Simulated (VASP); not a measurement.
# What goes wrong when the modes of CaF2 (Fluorite) are computed with a bad input, part 3 of 3

Aim: see how common mistakes in a phonon run show up, on CaF2 (Fluorite). The starting structure is a measured crystal structure from the Crystallography Open Database.

VASP 6.6.1.

Results so far: reference T2g 339.8 cm⁻¹; finite displacements, else as the reference T2g 339.6 cm⁻¹; a cutoff far too low T2g 363.9 cm⁻¹.

### Step 6. Modes with a structure that was not relaxed

Level of this step: LDA; plane waves and PAW (Ca_sv, F) (VASP).

A slip made on purpose: a structure that was not relaxed. Against step 2 the input has another starting structure (also changed: NELM).

INCAR

```
SYSTEM = CaF2
PREC = Accurate
ENCUT = 520
EDIFF = 1E-08
NELM = 60
ISMEAR = 0
SIGMA = 0.03
LREAL = .FALSE.
ALGO = Normal
GGA = CA
NBANDS = 18
LORBIT = 11
LWAVE = .FALSE.
LCHARG = .FALSE.
KPAR = 8
IBRION = 8
LEPSILON = .TRUE.
LPEAD = .TRUE.
ISIF = 2
```

POSCAR

```
CaF2
1.0
    0.0000000000      2.7310000000      2.7310000000
    2.7310000000      0.0000000000      2.7310000000
    2.7310000000      2.7310000000      0.0000000000
Ca F
1 2
Direct
    0.0000000000      0.0000000000      0.0000000000
    0.7500000000      0.7500000000      0.7500000000
    0.2500000000      0.2500000000      0.2500000000
```

KPOINTS

```
Automatic mesh
0
Gamma
10 10 10
0 0 0
```

PAW data sets: Ca_sv and F (LDA family, release 64).

Started as:

```bash
mpirun -np 8 vasp_std
```

What it wrote:

```text
[... set-up lines as in an earlier step ...]
 entering main loop
       N       E                     dE             d eps       ncg     rms          rms(c)
DAV:   1     0.214307956928E+03    0.21431E+03   -0.13820E+04  1692   0.136E+03
DAV:   2    -0.931614347741E+01   -0.22362E+03   -0.21872E+03  2078   0.361E+02
DAV:   3    -0.198786394319E+02   -0.10562E+02   -0.10524E+02  1910   0.839E+01
DAV:   4    -0.202370182970E+02   -0.35838E+00   -0.35803E+00  2778   0.121E+01
[...]
DAV:  13    -0.189577630277E+02   -0.43838E-07   -0.13167E-06  1856   0.109E-02    0.251E-03
DAV:  14    -0.189577629224E+02    0.10532E-06   -0.54922E-07  1870   0.545E-03    0.177E-04
DAV:  15    -0.189577629239E+02   -0.15198E-08   -0.11967E-08  1340   0.116E-03
   1 F= -.18957763E+02 E0= -.18957763E+02  d E =-.106884E-18
 Linear response reoptimize wavefunctions to high precision
DAV:   1    -0.189577629240E+02   -0.90949E-10   -0.25569E-09  1572   0.389E-04
DAV:   2    -0.189577629239E+02    0.23647E-10   -0.24656E-10   902   0.118E-04
 Linear response to external field (no local field effect), progress :
[...]
RMM:  21    -0.407221417518E+00    0.23439E-09   -0.90607E-08  8127   0.206E-04    0.632E-06
 first order change of Fermi-energy   0.12255E-03
 force on displaced ion       1 direction 1 :  -3.886   0.000   0.000
 Born effective charge ion    1 direction 1 :   2.360   0.000   0.000
 Linear response progress:
  Degree of freedom:   2/  2
       N       E                     dE             d eps       ncg     rms          rms(c)
RMM:   1    -0.534368874868E+00   -0.53437E+00    0.50661E-01 12008   0.446E+00
RMM:   2    -0.523019948423E+00    0.11349E-01   -0.16415E-02 10259   0.948E-01    0.842E-02
RMM:   3    -0.524270195426E+00   -0.12502E-02   -0.13627E-03 12478   0.200E-01    0.443E-02
RMM:   4    -0.525864014362E+00   -0.15938E-02   -0.59987E-04 12167   0.128E-01    0.993E-03
[...]
RMM:  14    -0.525954265129E+00   -0.50124E-07   -0.38018E-08 16153   0.449E-05    0.499E-06
RMM:  15    -0.525954293552E+00   -0.28423E-07   -0.14742E-08 15953   0.233E-05    0.135E-06
RMM:  16    -0.525954289714E+00    0.38380E-08    0.78615E-09 15791   0.120E-05    0.142E-06
 first order change of Fermi-energy  -0.95873E-03
 force on displaced ion       2 direction 1 :  -4.147  -0.000  -0.000
 Born effective charge ion    2 direction 1 :  -1.180   0.000   0.000
 Born effective charges drift removed
 Linear response finished
```

Wall time 2.7 min (8 MPI ranks of AMD EPYC 7R43, shared host); peak memory 4.6 GiB.

Parts of OUTCAR (step 6):

```text
  Total       -1.5419206     -1.5419206     -1.5419206      0.0000000      0.0000000      0.0000000
  in kB      -60.6425561    -60.6425561    -60.6425561      0.0000000      0.0000000      0.0000000
  external PRESSURE =     -60.6425561 kB  Pullay stress =       0.0000000 kB

 POSITION                                       TOTAL-FORCE (eV/Angst)
 -----------------------------------------------------------------------------------
      0.00000      0.00000      0.00000        -0.000000     -0.000000     -0.000000
      4.09650      4.09650      4.09650         0.000000      0.000000      0.000000
      1.36550      1.36550      1.36550         0.000000     -0.000000     -0.000000
 -----------------------------------------------------------------------------------
    total drift:                                0.000000     -0.000000      0.000000

 MACROSCOPIC STATIC DIELECTRIC TENSOR (including local field effects in DFT)
 ------------------------------------------------------
           2.313228    -0.000000     0.000000
           0.000000     2.313228     0.000000
           0.000000    -0.000000     2.313228
 ------------------------------------------------------

 MACROSCOPIC STATIC DIELECTRIC TENSOR IONIC CONTRIBUTION
 ------------------------------------------------------
           6.380260     0.000000     0.000000
           0.000000     6.380260     0.000000
           0.000000     0.000000     6.380260
 ------------------------------------------------------

[... 1 part as in an earlier step ...]

[... 1 further part left out ...]
```

With a structure that was not relaxed the modes are T2g 301.7, T1u 232.5 cm⁻¹; the largest shift is -49.7 cm⁻¹, in T1u, from the reference.

### Step 7. Modes with a loose electronic threshold

A slip made on purpose: a loose electronic threshold. Against step 2 the input has EDIFF = 1E-04, IBRION = 6, NFREE = 2, POTIM = 0.015, no LEPSILON and no LPEAD (also changed: NELM and NSW).

INCAR

```
SYSTEM = CaF2
PREC = Accurate
ENCUT = 520
EDIFF = 1E-04
NELM = 60
ISMEAR = 0
SIGMA = 0.03
LREAL = .FALSE.
ALGO = Normal
GGA = CA
NBANDS = 18
LORBIT = 11
LWAVE = .FALSE.
LCHARG = .FALSE.
KPAR = 8
IBRION = 6
NFREE = 2
POTIM = 0.015
NSW = 1
ISIF = 2
```

POSCAR

```
CaF2
1.0
    0.0000000000      2.6682843243      2.6682843243
    2.6682843243      0.0000000000      2.6682843243
    2.6682843243      2.6682843243      0.0000000000
Ca F
1 2
Direct
    0.0000000000      0.0000000000      0.0000000000
    0.7500000000      0.7500000000      0.7500000000
    0.2500000000      0.2500000000      0.2500000000
```

KPOINTS is that of step 6.

Started as:

```bash
mpirun -np 8 vasp_std
```

What it wrote:

```text
[... set-up lines as in an earlier step ...]
 entering main loop
       N       E                     dE             d eps       ncg     rms          rms(c)
[... 9 cycles as in an earlier step ...]
DAV:  10    -0.190072013149E+02   -0.13836E-03   -0.37122E-04  1816   0.167E-01    0.217E-02
DAV:  11    -0.190072071420E+02   -0.58271E-05   -0.22270E-05  1188   0.536E-02
   1 F= -.19007207E+02 E0= -.19007207E+02  d E =-.138711E-38
[...]
2 F= -.19006562E+02 E0= -.19006562E+02  d E =-.234281E-39
[...]
3 F= -.19006562E+02 E0= -.19006562E+02  d E =-.242634E-39
[...]
4 F= -.19006590E+02 E0= -.19006590E+02  d E =-.266733E-39
[...]
5 F= -.19006590E+02 E0= -.19006590E+02  d E =-.438088E-39
 Finite differences progress:
  Degree of freedom:   2/  2
  Displacement:        2/  2
  Total:               4/  4
```

It took 23 s on 8 MPI ranks; peak memory 2.2 GiB; 2.9 min of CPU time.

From OUTCAR (step 7):

```text
  Total       -0.0159814     -0.0199275     -0.0199275      0.0000000     -0.0543137      0.0000000
  in kB       -0.6739068     -0.8403044     -0.8403044      0.0000000     -2.2903049      0.0000000
  external PRESSURE =      -0.7848385 kB  Pullay stress =       0.0000000 kB

 POSITION                                       TOTAL-FORCE (eV/Angst)
 -----------------------------------------------------------------------------------
      0.00000      0.00000      0.00000        -0.047797      0.000000      0.000000
      3.98743      4.00243      4.00243         0.092579      0.000000      0.000000
      1.33414      1.33414      1.33414        -0.044782      0.000000      0.000000
 -----------------------------------------------------------------------------------
    total drift:                                0.015514     -0.000010     -0.000010

  FREE ENERGIE OF THE ION-ELECTRON SYSTEM (eV)
  ---------------------------------------------------
  free  energy   TOTEN  =       -19.0065899955 eV

  energy  without entropy=      -19.0065899955  energy(sigma->0) =      -19.00659000

[... 2 parts as in an earlier step ...]

[... 1 further part left out ...]
[key lines of the parts left out:]
E-fermi :  -0.6926
```

With a loose electronic threshold the modes are T2g 355.8, T1u 292.6 cm⁻¹; the largest shift is +16.2 cm⁻¹, in T2g, from finite displacements, else as the reference.

### Step 8. The runs compared

```tsv
run	ended	T2g	T1u	method	core minutes
reference	converged	339.8	282.2	perturbation theory	17.2
finite displacements, else as the reference	converged	339.6	282.2	finite displacements	4.93
a cutoff far too low	converged	363.9	206.2	perturbation theory	5.07
perturbation theory asked for with a meta-GGA	stopped by VASP	-	-	perturbation theory	5.07
a structure that was not relaxed	converged	301.7	232.5	perturbation theory	21.3
a loose electronic threshold	converged	355.8	292.6	finite displacements	3.07
```

Modes are in cm⁻¹, degenerate ones as one, matched between runs by symmetry and order. A number in brackets counts the listed modes of one symmetry from the lowest. The symmetry labels come from an automatic analysis and can be wrong where levels nearly coincide. Core minutes are wall time times ranks of the run shown, on a shared host.

### Step 9. Outcome

```yaml
t2g_reference: 339.8 cm⁻¹
t1u_reference: 282.2 cm⁻¹
t2g_finite_displacements_else_as_the_reference: 339.6 cm⁻¹
t1u_finite_displacements_else_as_the_reference: 282.2 cm⁻¹
t2g_a_cutoff_far_too_low: 363.9 cm⁻¹
t1u_a_cutoff_far_too_low: 206.2 cm⁻¹
t2g_a_structure_that_was_not_relaxed: 301.7 cm⁻¹
t1u_a_structure_that_was_not_relaxed: 232.5 cm⁻¹
t2g_a_loose_electronic_threshold: 355.8 cm⁻¹
t1u_a_loose_electronic_threshold: 292.6 cm⁻¹
run_with_perturbation_theory_asked_for_with_a_meta_gga: stopped by VASP
```

VASP stopped by itself in the run with perturbation theory asked for with a meta-GGA. Finished, but with signs in the output that stand out against the reference: a cutoff far too low, with modes off by up to -76 cm⁻¹, in T1u (signs: a pressure of -224.5 GPa on the undisplaced cell); a structure that was not relaxed, with modes off by up to -50 cm⁻¹, in T1u (signs: a pressure of -6.1 GPa on the undisplaced cell); a loose electronic threshold, with modes off by up to +16 cm⁻¹, in T2g (signs: a translation at -15 cm⁻¹ instead of zero). Runs with finite displacements are held against the sound run of that kind. The dielectric constants and Born charges in the logs aren't compared here; at a small gap they can be far off, and in a run without a gap they mean nothing. The frequencies are harmonic, and the splitting of polar modes by their long-range field is left out. Further runs on this material are not shown.

[Lines on the potential files, build, host, timing and source positions are cut from VASP's logs without a mark.]

[Logs are printed without paths, hosts, clocks, repeated set-up lines and the standing remarks that a program may print on its own settings, such as how far it seeks lower states.]

[Hosts, paths, dates, database ids (printed as entryN), source tags and the programs' standing remarks are cut or masked in the printed files.]
